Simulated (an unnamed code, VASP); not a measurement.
# Cross-check of Cu2O (Cuprite) between VASP and the unnamed code, part 2 of 2

Aim: how closely do two programs agree when they are given the same cell, functional and k mesh? The cell is taken from a series of VASP runs on this material, whose earlier steps may have relaxed, scaled or displaced it; both programs get it as it stands.

VASP 6.6.1 and the unnamed code.

So far. Step 4 (Side by side): The walks stopped with -0.02 GPa left in the unnamed code and -0.07 GPa in VASP; each walk ends within a tolerance, so the volume difference is uncertain by about these residues over the bulk modulus, most in soft cells.

## Step 5: unnamed code: zone-centre phonons, PBEsol

Level of this step: the unnamed code beside VASP: Kohn-Sham DFT, plane waves, PBEsol (unnamed code).

Second derivatives magnify differences that forces hide, and they need a tight electronic threshold.

The cell is taken from a series of VASP runs on this material, whose earlier steps may have relaxed, scaled or displaced it; both programs get it as it stands.

Input file input.yaml:

```yaml
crystal:
  lattice:
    - [4.2328119204, 0.0, 0.0]
    - [0.0, 4.2328119204, 0.0]
    - [0.0, 0.0, 4.2328119204]
  atoms:
    - { symbol: Cu, position: [0.25, 0.25, 0.25] }
    - { symbol: Cu, position: [0.25, 0.75, 0.75] }
    - { symbol: Cu, position: [0.75, 0.75, 0.25] }
    - { symbol: Cu, position: [0.75, 0.25, 0.75] }
    - { symbol: O, position: [0.0, 0.0, 0.0] }
    - { symbol: O, position: [0.5, 0.5, 0.5] }
hamiltonian:
  xc: pbesol
  pseudopotentials: { kind: paw }
kpoints:
  mp_grid: { grid: [5, 5, 5] }
scf:
  occupations: { method: fixed }
phonons:
  method: dfpt
  qpoints: [[0, 0, 0]]
```

Started as:

```bash
dft run input.yaml --threads 4 --pin off --max-ram 9216MiB --backend cpu --events-out ev --progress --plain --runs-dir out
```

Numbers of over 12 decimals in the logs are rounded to 6 here.

Log:

```text
[...]
Crystal: 6 atoms, lattice volume = 75.838 Å³
Basis set: ecut = 420 eV, 1503 PW (Γ), exchange–correlation on 60×60×60 points (8 copies of the dense FFT grid, shifted against one another)
Bands: 53, of which v1, the nominal top of the filled ones, is band 44 counted from 1 (43 counted from 0)
Symmetry: 48 space group operations
k-points: 39 of 125 (irreducible under 2 space group operations, time reversal used)
[...]
non-analytic LO–TO correction: not included (Born effective charges unavailable; polar crystals: no LO–TO splitting at Γ)
--- Phonons (arbitrary-q DFPT): 1 explicit q-point ---
  q = [0, 0, 0] (of the zone-centre solve; hermiticity 5.49e-7, symmetrization 1.21e-7): -0.00 0.00 0.00 68.61 68.61 68.61 83.44 83.44 146.62 146.62 146.62 354.38 525.73 525.73 525.73 643.22 643.22 643.22
  sum rule: each row above includes the acoustic sum rule's correction from the zone centre's row sums; it moved no ω² by more than (0.40 cm⁻¹)²
[key lines of the parts left out:]
SCF converged after 12 iterations
Free energy (F): -27473.939774 eV
Fermi energy:    11.167949 eV
```

It took 22 s on 4 threads of Arm Neoverse V1, shared host; peak memory 0.82 GiB; 78 s of CPU time.

## Step 6: VASP: zone-centre phonons, PBEsol

The same cell, functional and mesh now go to VASP, with its own data sets and cutoff.

Input file INCAR:

```
SYSTEM = Cu2O
PREC = Accurate
ENCUT = 520
EDIFF = 1E-08
NELM = 100
ISMEAR = 0
SIGMA = 0.05
LREAL = .FALSE.
ALGO = Normal
GGA = PS
NBANDS = 34
LASPH = .TRUE.
LORBIT = 11
LWAVE = .FALSE.
LCHARG = .FALSE.
KPAR = 4
IBRION = 8
ISIF = 2
```

Input file POSCAR:

```
Cu2O
1.0
    4.2328119204      0.0000000000      0.0000000000
    0.0000000000      4.2328119204      0.0000000000
    0.0000000000      0.0000000000      4.2328119204
Cu O
4 2
Direct
    0.2500000000      0.2500000000      0.2500000000
    0.2500000000      0.7500000000      0.7500000000
    0.7500000000      0.7500000000      0.2500000000
    0.7500000000      0.2500000000      0.7500000000
    0.0000000000      0.0000000000      0.0000000000
    0.5000000000      0.5000000000      0.5000000000
```

Input file KPOINTS:

```
Automatic mesh
0
Gamma
5 5 5
0 0 0
```

Potentials, in the order of the species: Cu and O (PBE family, release 64).

Started as:

```bash
mpirun -np 4 vasp_std
```

Log:

```text
[banner, memory and clock lines left out]
running    4 mpi-ranks, on    1 nodes
[...]
[... a notice as in an earlier step ...]

 LDA part: xc-table for (Slater+PW92), standard interpolation
 POSCAR, INCAR and KPOINTS ok, starting setup
[...]
entering main loop
       N       E                     dE             d eps       ncg     rms          rms(c)
[... 13 cycles as in an earlier step ...]
DAV:  14    -0.299633283778E+02    0.32307E-05   -0.21332E-05   958   0.997E-02    0.453E-03
DAV:  15    -0.299633281442E+02    0.23361E-06   -0.11413E-06  1016   0.160E-02    0.231E-03
DAV:  16    -0.299633281194E+02    0.24862E-07   -0.45369E-07   956   0.499E-03    0.236E-04
DAV:  17    -0.299633281275E+02   -0.81645E-08   -0.36943E-08   618   0.180E-03
   1 F= -.29963328E+02 E0= -.29963328E+02  d E =-.382160E-11
 Linear response reoptimize wavefunctions to high precision
DAV:   1    -0.299633281442E+02   -0.16692E-07   -0.20744E-09   432   0.574E-04
DAV:   2    -0.299633281445E+02   -0.25830E-09   -0.18098E-09   416   0.427E-04
[...]
RMM:  12    -0.243926570784E+00   -0.56824E-10    0.15197E-07  3876   0.437E-04    0.346E-05
RMM:  13    -0.243926443539E+00    0.12724E-06    0.11989E-07  4600   0.399E-04    0.653E-06
RMM:  14    -0.243926438563E+00    0.49762E-08    0.50033E-08  4477   0.365E-04    0.417E-06
 first order change of Fermi-energy  -0.11239E-03
 force on displaced ion       1 direction 1 : -10.079  -8.391  -8.391
 Linear response progress:
  Degree of freedom:   2/  2
       N       E                     dE             d eps       ncg     rms          rms(c)
RMM:   1    -0.374378661537E+00   -0.37438E+00    0.42937E-01  3908   0.494E+00
RMM:   2    -0.361980119787E+00    0.12399E-01   -0.23216E-02  2117   0.182E+00    0.143E-01
RMM:   3    -0.364124463942E+00   -0.21443E-02   -0.91312E-03  2594   0.606E-01    0.745E-02
RMM:   4    -0.364609038198E+00   -0.48457E-03   -0.99122E-04  2283   0.334E-01    0.828E-02
[...]
RMM:  12    -0.365290708121E+00    0.98063E-07    0.46939E-08  2787   0.820E-04    0.539E-05
RMM:  13    -0.365290797023E+00   -0.88902E-07   -0.17388E-08  3141   0.762E-04    0.173E-05
RMM:  14    -0.365290787530E+00    0.94929E-08    0.93431E-08  3174   0.699E-04    0.163E-05
 first order change of Fermi-energy   0.28828E-04
 force on displaced ion       5 direction 1 : -17.987  -0.000   0.000
 Linear response finished
```

OUTCAR, selected parts (step 6):

```text
  Total       -0.0207510     -0.0207510     -0.0207510     -0.0000000     -0.0000000      0.0000000
  in kB       -0.4383929     -0.4383929     -0.4383929     -0.0000000     -0.0000000      0.0000000
  external PRESSURE =      -0.4383929 kB  Pullay stress =       0.0000000 kB

 POSITION                                       TOTAL-FORCE (eV/Angst)
 -----------------------------------------------------------------------------------
      1.05820      1.05820      1.05820         0.000000     -0.000000      0.000000
      1.05820      3.17461      3.17461         0.000000     -0.000000     -0.000000
      3.17461      3.17461      1.05820        -0.000000      0.000000     -0.000000
      3.17461      1.05820      3.17461         0.000000     -0.000000     -0.000000
      0.00000      0.00000      0.00000         0.000000      0.000000      0.000000
      2.11641      2.11641      2.11641         0.000000      0.000000      0.000000
 -----------------------------------------------------------------------------------
    total drift:                               -0.000000      0.000000      0.000000

[... 2 parts as in an earlier step ...]
```

## Step 7: Differences

Compared:

```
                    quantity  unnamed  VASP  difference
  optical mode 1 to 3 (cm⁻¹)    68.6   70.5     -2.73 %
  optical mode 4 to 5 (cm⁻¹)    83.4   85.5     -2.39 %
  optical mode 6 to 8 (cm⁻¹)   146.6  145.9     +0.48 %
       optical mode 9 (cm⁻¹)   354.4  361.8     -2.04 %
optical mode 10 to 12 (cm⁻¹)   525.7  532.1     -1.19 %
optical mode 13 to 15 (cm⁻¹)   643.2  652.7     -1.46 %
```

Modes are paired by rising frequency and degeneracy, not by their patterns, so a pair may still set unlike modes beside each other.

## Step 8: Results

```
difference in volume (relaxation of cell and atoms, PBEsol)                                                          : -0.67 %
r.m.s. difference of the optical zone-centre modes, each program's sorted by frequency (zone-centre phonons, PBEsol) : 5.6 cm⁻¹
difference in optical mode 1 to 3 (zone-centre phonons, PBEsol)                                                      : -2.7 %
```

In words: The difference in volume is -0.67 % (relaxation of cell and atoms, PBEsol), within the 1.2 % picked in this series as the mark of a large difference, as far as the stopping tolerances let one tell. Among the rows given in per cent, the largest difference of the zone-centre phonons, PBEsol pair is in optical mode 1 to 3, -2.7 %. How closely two codes agree says nothing of how well the functional describes the real material.

[Lines on the potential files, build, host, timing and source positions are cut from VASP's logs without a mark.]

[Logs are printed without paths, hosts, clocks, repeated set-up lines and the standing remarks that a program may print on its own settings, such as how far it seeks lower states.]

[Hosts, paths, dates, database ids (printed as entryN), source tags and the programs' standing remarks are cut or masked in the printed files.]
